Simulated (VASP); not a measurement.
# SrB6 (Pm-3m) in VASP: notebook

Runs on SrB6. Level: r2SCAN. Tasks: single point.

All numbers are computed with VASP 6.6.1; they aren't measurements. Logs are shortened: lines on timing, memory, paths and dates and some standing lists are left out, and cuts for length are marked.

## 1. The cell of the first run

The structure is cubic, space group Pm-3m (No. 221). Conventional cell: a = 4.230 Å, b = 4.230 Å, c = 4.230 Å, α = 90.00°, β = 90.00°, γ = 90.00°. Sr (site symmetry m-3m) has 24 B at 3.11 Å and 6 Sr at 4.23 Å within 4.3 Å. B (site symmetry 4mm) has 5 B at 1.73 to 1.77 Å within 2.3 Å.

## 2. Single point, r2SCAN (10.81 Å³/atom)

Input file POSCAR:

```
SrB6
1.0
    4.2300833456      0.0000000000      0.0000000000
    0.0000000000      4.2300833456      0.0000000000
    0.0000000000      0.0000000000      4.2300833456
Sr B
1 6
Direct
    0.0000000000      0.0000000000      0.0000000000
    0.5000000000      0.5000000000      0.2041108427
    0.5000000000      0.5000000000      0.7958891573
    0.2041108427      0.5000000000      0.5000000000
    0.7958891573      0.5000000000      0.5000000000
    0.5000000000      0.2041108427      0.5000000000
    0.5000000000      0.7958891573      0.5000000000
```

Input file INCAR.step1:

```
SYSTEM = SrB6
PREC = Accurate
ENCUT = 520
ISMEAR = 0
SIGMA = 0.1
LREAL = .False.
LASPH = .True.
NELM = 60
NBANDS = 23
GGA = PE
ALGO = Normal
EDIFF = 1E-4
LWAVE = .True.
LCHARG = .False.
```

Input file INCAR.step2:

```
SYSTEM = SrB6
PREC = Accurate
ENCUT = 520
EDIFF = 1E-6
ISMEAR = 0
SIGMA = 0.1
LREAL = .False.
LASPH = .True.
NELM = 60
ALGO = Normal
ISIF = 2
LWAVE = .False.
LCHARG = .True.
METAGGA = R2SCAN
LMIXTAU = .True.
LELF = .True.
LVHAR = .True.
NBANDS = 23
ISTART = 1
```

Input file KPOINTS:

```
Automatic mesh
0
Gamma
  8 8 8
  0 0 0
```

Potentials or basis: VASP PAW PBE potentials, release 64 (Sr_sv, B).

Started as:

```bash
$ cat potpaw_PBE.64/Sr_sv/POTCAR potpaw_PBE.64/B/POTCAR > POTCAR
$ cp INCAR.step1 INCAR
$ mpirun -np 1 vasp_std > vasp.out
$ cp INCAR.step2 INCAR
$ mpirun -np 1 vasp_std > vasp.out
```

OUTCAR:

```text
SYSTEM = SrB6
   PREC = Accurate
   ENCUT = 520
   EDIFF = 1E-6
   ISMEAR = 0
   LREAL = .False.
   LASPH = .True.
   NELM = 60
   ISIF = 2
   METAGGA = R2SCAN
   ISTART = 1

 ion  position               nearest neighbor table
   1  0.000  0.000  0.000-   2 3.11   3 3.11   4 3.11   5 3.11   6 3.11   7 3.11   4 3.11   5 3.11
                             6 3.11   7 3.11   2 3.11   3 3.11   4 3.11   5 3.11   4 3.11   5 3.11
   2  0.500  0.500  0.204-   3 1.73   4 1.77   5 1.77   6 1.77   7 1.77   1 3.11   1 3.11   1 3.11
                             1 3.11
   3  0.500  0.500  0.796-   2 1.73   4 1.77   5 1.77   6 1.77   7 1.77   1 3.11   1 3.11   1 3.11
                             1 3.11
   4  0.204  0.500  0.500-   5 1.73   3 1.77   2 1.77   6 1.77   7 1.77   1 3.11   1 3.11   1 3.11
                             1 3.11
   5  0.796  0.500  0.500-   4 1.73   3 1.77   2 1.77   6 1.77   7 1.77   1 3.11   1 3.11   1 3.11
                             1 3.11
   6  0.500  0.204  0.500-   7 1.73   3 1.77   4 1.77   5 1.77   2 1.77   1 3.11   1 3.11   1 3.11
                             1 3.11
   7  0.500  0.796  0.500-   6 1.73   3 1.77   4 1.77   5 1.77   2 1.77   1 3.11   1 3.11   1 3.11
                             1 3.11

  LATTYP: Found a simple cubic cell.
 ALAT       =     4.2300833456

  Lattice vectors:

 A1 = (   4.2300833456,   0.0000000000,   0.0000000000)
 A2 = (   0.0000000000,   4.2300833456,   0.0000000000)
 A3 = (   0.0000000000,   0.0000000000,   4.2300833456)

Analysis of symmetry for initial positions (statically):
=====================================================================
 Subroutine PRICEL returns:
 Original cell was already a primitive cell.

 Routine SETGRP: Setting up the symmetry group for a
 simple cubic supercell.

 Subroutine GETGRP returns: Found 48 space group operations
 (whereof 48 operations were pure point group operations)
 out of a pool of 48 trial point group operations.

The static configuration has the point symmetry O_h .

Analysis of symmetry for dynamics (positions and initial velocities):
=====================================================================
 Subroutine PRICEL returns:
 Original cell was already a primitive cell.

 Routine SETGRP: Setting up the symmetry group for a
 simple cubic supercell.

 Subroutine GETGRP returns: Found 48 space group operations
 (whereof 48 operations were pure point group operations)
 out of a pool of 48 trial point group operations.

The dynamic configuration has the point symmetry O_h .

 Subroutine INISYM returns: Found 48 space group operations
[... 108 lines left out ...]
   LREAL  =      F    real-space projection
   EDIFFG = 0.1E-04   stopping-criterion for IOM
   NSW    =      0    number of steps for IOM
   IBRION =     -1    ionic relax: 0-MD 1-quasi-New 2-CG
   NFREE  =      0    steps in history (QN), initial steepest desc. (CG)
   ISIF   =      2    stress and relaxation
   ISYM   =      2    0-nonsym 1-usesym 2-fastsym
   POTIM  = 0.5000    time-step for ionic-motion
   TEBEG  =    0.0;   TEEND  =   0.0 temperature during run
   PSTRESS=    0.0 pullay stress
   NELECT =      28.0000    total number of electrons
   NUPDOWN=      -1.0000    fix difference up-down
   EMIN   =  10.00;   EMAX   =-10.00  energy-range for DOS
   EFERMI =   0.00;   METHOD = LEGACY
   ISMEAR =     0;   SIGMA  =   0.10  broadening in eV -4-tet -1-fermi 0-gaus
   EFERMI_NEDOS =   21; number of points for ismear=-14 and -15
   IALGO  =     38    algorithm
   IMIX   =      4    mixing-type and parameters
     AMIX     =   0.40;   BMIX     =  1.00
     AMIX_MAG =   1.60;   BMIX_MAG =  1.00
  volume/ion in A,a.u.               =      10.81        72.97
  Fermi-wavevector in a.u.,A,eV,Ry     =   1.175200  2.220807 18.790950  1.381096
  Thomas-Fermi vector in A             =   2.311585
   LORBIT       =      0    0 simple, 1 ext, 2 COOP (PROOUT), +10 PAW based schemes
   METAGGA = R2SCAN    functional components
   LHFCALC =     F    Hartree Fock is set to
   AEXX    =    0.0000 exact exchange contribution
   IVDW    =     0    specifies the selected vdW correction
   LEPSILON=     F    determine dielectric tensor
   LRPA    =     F    only Hartree local field effects (RPA)
 non-spin polarized calculation
 Gauss-broadening in eV      SIGMA  =   0.10
  energy-cutoff  :      520.00
  volume of cell :       75.69
 maximum number of plane-waves:      2064
 NGX is ok and might be reduce to    32
   NGX = 15   NGY = 15   NGZ = 15

 number of electron      28.0000001 magnetization

 Free energy of the ion-electron system (eV)
  ---------------------------------------------------
  ext. energy  EPLUGINS =         0.00000000
  ---------------------------------------------------
  free energy    TOTEN  =       -62.82154616 eV

  energy without entropy =      -62.82084017  energy(sigma->0) =      -62.82119316

 E-fermi :   4.3118     XC(G=0): -11.1762

 val. band max:        4.2543013546   @ k =   0.5000   0.0000   0.0000
 cond. band min:       4.3467112427   @ k =   0.5000   0.0000   0.0000
 fundamental gap:      0.0924098881
 Fermi energy:         4.3118198916

 k-point     1 :       0.0000    0.0000    0.0000
  band No.  band energies     occupation
      1     -31.9763      2.00000
      2     -13.3808      2.00000
      3     -13.3808      2.00000
      4     -13.3808      2.00000
      5     -10.7204      2.00000
      6      -2.5585      2.00000
[... 613 lines left out ...]
     22      12.8261      0.00000
     23      12.9549      0.00000

 [... further k-points ...]
[... 5 lines left out ...]
  --------------------------------------------------------------------------------------
  -------------------------------------------------------------------------------------
  Total       -1.8916825     -1.8916825     -1.8916825     -0.0000000      0.0000000     -0.0000000
  in kB      -40.0416588    -40.0416588    -40.0416588     -0.0000000      0.0000000     -0.0000000
  external PRESSURE =     -40.0416588 kB  Pullay stress =       0.0000000 kB

 VOLUME and BASIS-vectors are now :
 -----------------------------------------------------------------------------
  energy-cutoff  :      520.00
  volume of cell :       75.69
      direct lattice vectors                 reciprocal lattice vectors
     4.230083346  0.000000000  0.000000000     0.236401961  0.000000000  0.000000000
     0.000000000  4.230083346  0.000000000     0.000000000  0.236401961  0.000000000
     0.000000000  0.000000000  4.230083346     0.000000000  0.000000000  0.236401961

 POSITION                                       TOTAL-FORCE (eV/Angst)
 -----------------------------------------------------------------------------------
      0.00000      0.00000      0.00000         0.000000     -0.000000      0.000000
      2.11504      2.11504      0.86341        -0.000000     -0.000000     -0.022285
      2.11504      2.11504      3.36668         0.000000     -0.000000      0.022285
      0.86341      2.11504      2.11504        -0.022285     -0.000000      0.000000
      3.36668      2.11504      2.11504         0.022285     -0.000000      0.000000
      2.11504      0.86341      2.11504         0.000000     -0.022285      0.000000
      2.11504      3.36668      2.11504        -0.000000      0.022285      0.000000
 -----------------------------------------------------------------------------------
    total drift:                               -0.000000     -0.000000      0.000000

  FREE ENERGIE OF THE ION-ELECTRON SYSTEM (eV)
  ---------------------------------------------------
  free  energy   TOTEN  =       -62.8215461560 eV

  energy  without entropy=      -62.8208401704  energy(sigma->0) =      -62.82119316
```

Wall time 52 s (1 thread of Intel Xeon 6975P-C (Granite Rapids), shared host); peak memory 0.21 GiB.

Results:

| Property | Result |
| --- | --- |
| Free energy | -62.8215 eV |
| Pressure | -4.0 GPa |
| Largest force | 0.022 eV/Å |
| Band gap on the k mesh | 0.09 eV |

Forces in eV/Å, atoms in the order of the input:
```
Sr   0.000  0.000  0.000
B    0.000  0.000 -0.022
B    0.000  0.000  0.022
B   -0.022  0.000  0.000
B    0.022  0.000  0.000
B    0.000 -0.022  0.000
B    0.000  0.022  0.000
```

Levels at points of the mesh, in eV from the valence-band top:
| k point | band 11 | band 12 | band 13 | band 14 | band 15 | band 16 | band 17 | band 18 |
| --- | --- | --- | --- | --- | --- | --- | --- | --- |
| (0.00, 0.00, 0.00) | -5.57 | -0.35 | -0.35 | -0.35 | 2.95 | 2.95 | 2.95 | 4.34 |
| (0.50, 0.00, 0.00) | -2.23 | -2.23 | -1.74 | 0.00 | 0.09 | 3.76 | 3.76 | 4.79 |
| (0.50, 0.50, 0.00) | -2.74 | -2.74 | -1.43 | -1.43 | 3.55 | 3.55 | 5.40 | 5.55 |
| (0.50, 0.50, 0.50) | -3.93 | -1.04 | -1.04 | -1.04 | 5.36 | 5.96 | 7.00 | 7.00 |

Caveat: the cell stands under tension; the PAW data sets were made with another functional, which shifts forces and pressure a little. A k mesh can miss the band edges.

## 3. Single point, r2SCAN (11.13 Å³/atom)

This run uses another cell than the first one, of 11.13 Å³/atom.

Input file POSCAR:

```
SrB6
1.0
    4.2707597192      0.0000000000      0.0000000000
    0.0000000000      4.2707597192      0.0000000000
    0.0000000000      0.0000000000      4.2707597192
Sr B
1 6
Direct
    0.0000000000      0.0000000000      0.0000000000
    0.5000000000      0.5000000000      0.2048257541
    0.5000000000      0.5000000000      0.7951742459
    0.2048257541      0.5000000000      0.5000000000
    0.7951742459      0.5000000000      0.5000000000
    0.5000000000      0.2048257541      0.5000000000
    0.5000000000      0.7951742459      0.5000000000
```

Input file INCAR.step1:

```
PREC = Accurate ; ENCUT = 520
ISMEAR = 0 ; SIGMA = 0.1
LREAL = F ; LASPH = T
NELM = 60 ; NBANDS = 23
GGA = PE ; ALGO = Normal
EDIFF = 1E-4 ; LWAVE = T
LCHARG = F
```

Input file INCAR.step2:

```
PREC = Accurate ; ENCUT = 520
EDIFF = 1E-7 ; ISMEAR = 0
SIGMA = 0.1 ; LREAL = F
LASPH = T ; NELM = 60
ALGO = Normal ; ISIF = 2
LWAVE = F ; LCHARG = F
METAGGA = R2SCAN ; LMIXTAU = T
NBANDS = 23 ; ISTART = 1
```

Input file KPOINTS:

```
Automatic mesh
0
Gamma
  8 8 8
```

Potentials or basis: VASP PAW PBE potentials, release 64 (Sr_sv, B).

Started as:

```bash
$ cat potpaw_PBE.64/Sr_sv/POTCAR potpaw_PBE.64/B/POTCAR > POTCAR
$ cp INCAR.step1 INCAR
$ mpirun -np 1 vasp_std > vasp.out
$ cp INCAR.step2 INCAR
$ mpirun -np 1 vasp_std > vasp.out
```

OUTCAR:

```text
PREC = Accurate
   ENCUT = 520
   EDIFF = 1E-7
   ISMEAR = 0
   LREAL = F
   LASPH = T
   NELM = 60
   ISIF = 2
   METAGGA = R2SCAN
   ISTART = 1

 ion  position               nearest neighbor table
   1  0.000  0.000  0.000-   2 3.14   3 3.14   4 3.14   5 3.14   6 3.14   7 3.14   4 3.14   5 3.14
                             6 3.14   7 3.14   2 3.14   3 3.14   4 3.14   5 3.14   4 3.14   5 3.14
   2  0.500  0.500  0.205-   3 1.75   4 1.78   5 1.78   6 1.78   7 1.78   1 3.14   1 3.14   1 3.14
                             1 3.14
   3  0.500  0.500  0.795-   2 1.75   4 1.78   5 1.78   6 1.78   7 1.78   1 3.14   1 3.14   1 3.14
                             1 3.14
   4  0.205  0.500  0.500-   5 1.75   3 1.78   2 1.78   6 1.78   7 1.78   1 3.14   1 3.14   1 3.14
                             1 3.14
[... 841 lines left out ...]
  in kB      -77.4155546    -77.4155546    -77.4155546      0.0000000      0.0000000     -0.0000000
  external PRESSURE =     -77.4155546 kB  Pullay stress =       0.0000000 kB

 VOLUME and BASIS-vectors are now :
 -----------------------------------------------------------------------------
  energy-cutoff  :      520.00
  volume of cell :       77.90
      direct lattice vectors                 reciprocal lattice vectors
     4.270759719  0.000000000  0.000000000     0.234150377  0.000000000  0.000000000
     0.000000000  4.270759719  0.000000000     0.000000000  0.234150377  0.000000000
     0.000000000  0.000000000  4.270759719     0.000000000  0.000000000  0.234150377

 POSITION                                       TOTAL-FORCE (eV/Angst)
 -----------------------------------------------------------------------------------
      0.00000      0.00000      0.00000         0.000000      0.000000      0.000000
      2.13538      2.13538      0.87476         0.000000     -0.000000     -0.017604
      2.13538      2.13538      3.39600         0.000000      0.000000      0.017604
      0.87476      2.13538      2.13538        -0.017604      0.000000      0.000000
      3.39600      2.13538      2.13538         0.017604     -0.000000      0.000000
      2.13538      0.87476      2.13538         0.000000     -0.017604      0.000000
      2.13538      3.39600      2.13538         0.000000      0.017604      0.000000
 -----------------------------------------------------------------------------------
    total drift:                                0.000000      0.000000      0.000000

  FREE ENERGIE OF THE ION-ELECTRON SYSTEM (eV)
  ---------------------------------------------------
  free  energy   TOTEN  =       -62.7410071714 eV

  energy  without entropy=      -62.7406687850  energy(sigma->0) =      -62.74083798
```

OUTCAR.step1:

```text
PREC = Accurate
   ENCUT = 520
   ISMEAR = 0
   LREAL = F
[... 872 lines left out ...]
      0.87476      2.13538      2.13538        -0.088789     -0.000000      0.000000
      3.39600      2.13538      2.13538         0.088789      0.000000     -0.000000
      2.13538      0.87476      2.13538        -0.000000     -0.088789     -0.000000
      2.13538      3.39600      2.13538        -0.000000      0.088789     -0.000000
 -----------------------------------------------------------------------------------
    total drift:                                0.000000      0.000000      0.000000

  FREE ENERGIE OF THE ION-ELECTRON SYSTEM (eV)
  ---------------------------------------------------
  free  energy   TOTEN  =       -44.9314659299 eV

  energy  without entropy=      -44.9308035621  energy(sigma->0) =      -44.93113475
```

Run time: 63 s. Hardware: 1 thread of Intel Xeon 6975P-C (Granite Rapids), shared host; peak memory 0.22 GiB.

What came out:

```
Free energy            : -62.7410 eV
Pressure               : -7.7 GPa
Largest force          : 0.018 eV/Å
Band gap on the k mesh : 0.19 eV
```

Forces on the atoms (eV/Å):
```
Sr   0.000  0.000  0.000
B    0.000  0.000 -0.018
B    0.000  0.000  0.018
B   -0.018  0.000  0.000
B    0.018  0.000  0.000
B    0.000 -0.018  0.000
B    0.000  0.018  0.000
```

Levels at points of the mesh, in eV from the valence-band top:
| k point | band 11 | band 12 | band 13 | band 14 | band 15 | band 16 | band 17 | band 18 |
| --- | --- | --- | --- | --- | --- | --- | --- | --- |
| (0.00, 0.00, 0.00) | -5.47 | -0.34 | -0.34 | -0.34 | 2.98 | 2.98 | 2.98 | 4.31 |
| (0.50, 0.00, 0.00) | -2.16 | -2.16 | -1.67 | 0.00 | 0.19 | 3.73 | 3.73 | 4.64 |
| (0.50, 0.50, 0.00) | -2.64 | -2.64 | -1.38 | -1.38 | 3.52 | 3.52 | 5.27 | 5.48 |
| (0.50, 0.50, 0.50) | -3.84 | -1.00 | -1.00 | -1.00 | 5.23 | 5.82 | 6.86 | 6.86 |

Caveat: the cell stands under tension; the PAW data sets were made with another functional, which shifts forces and pressure a little. A k mesh can miss the band edges.

(Continued in part 2 of 2.)
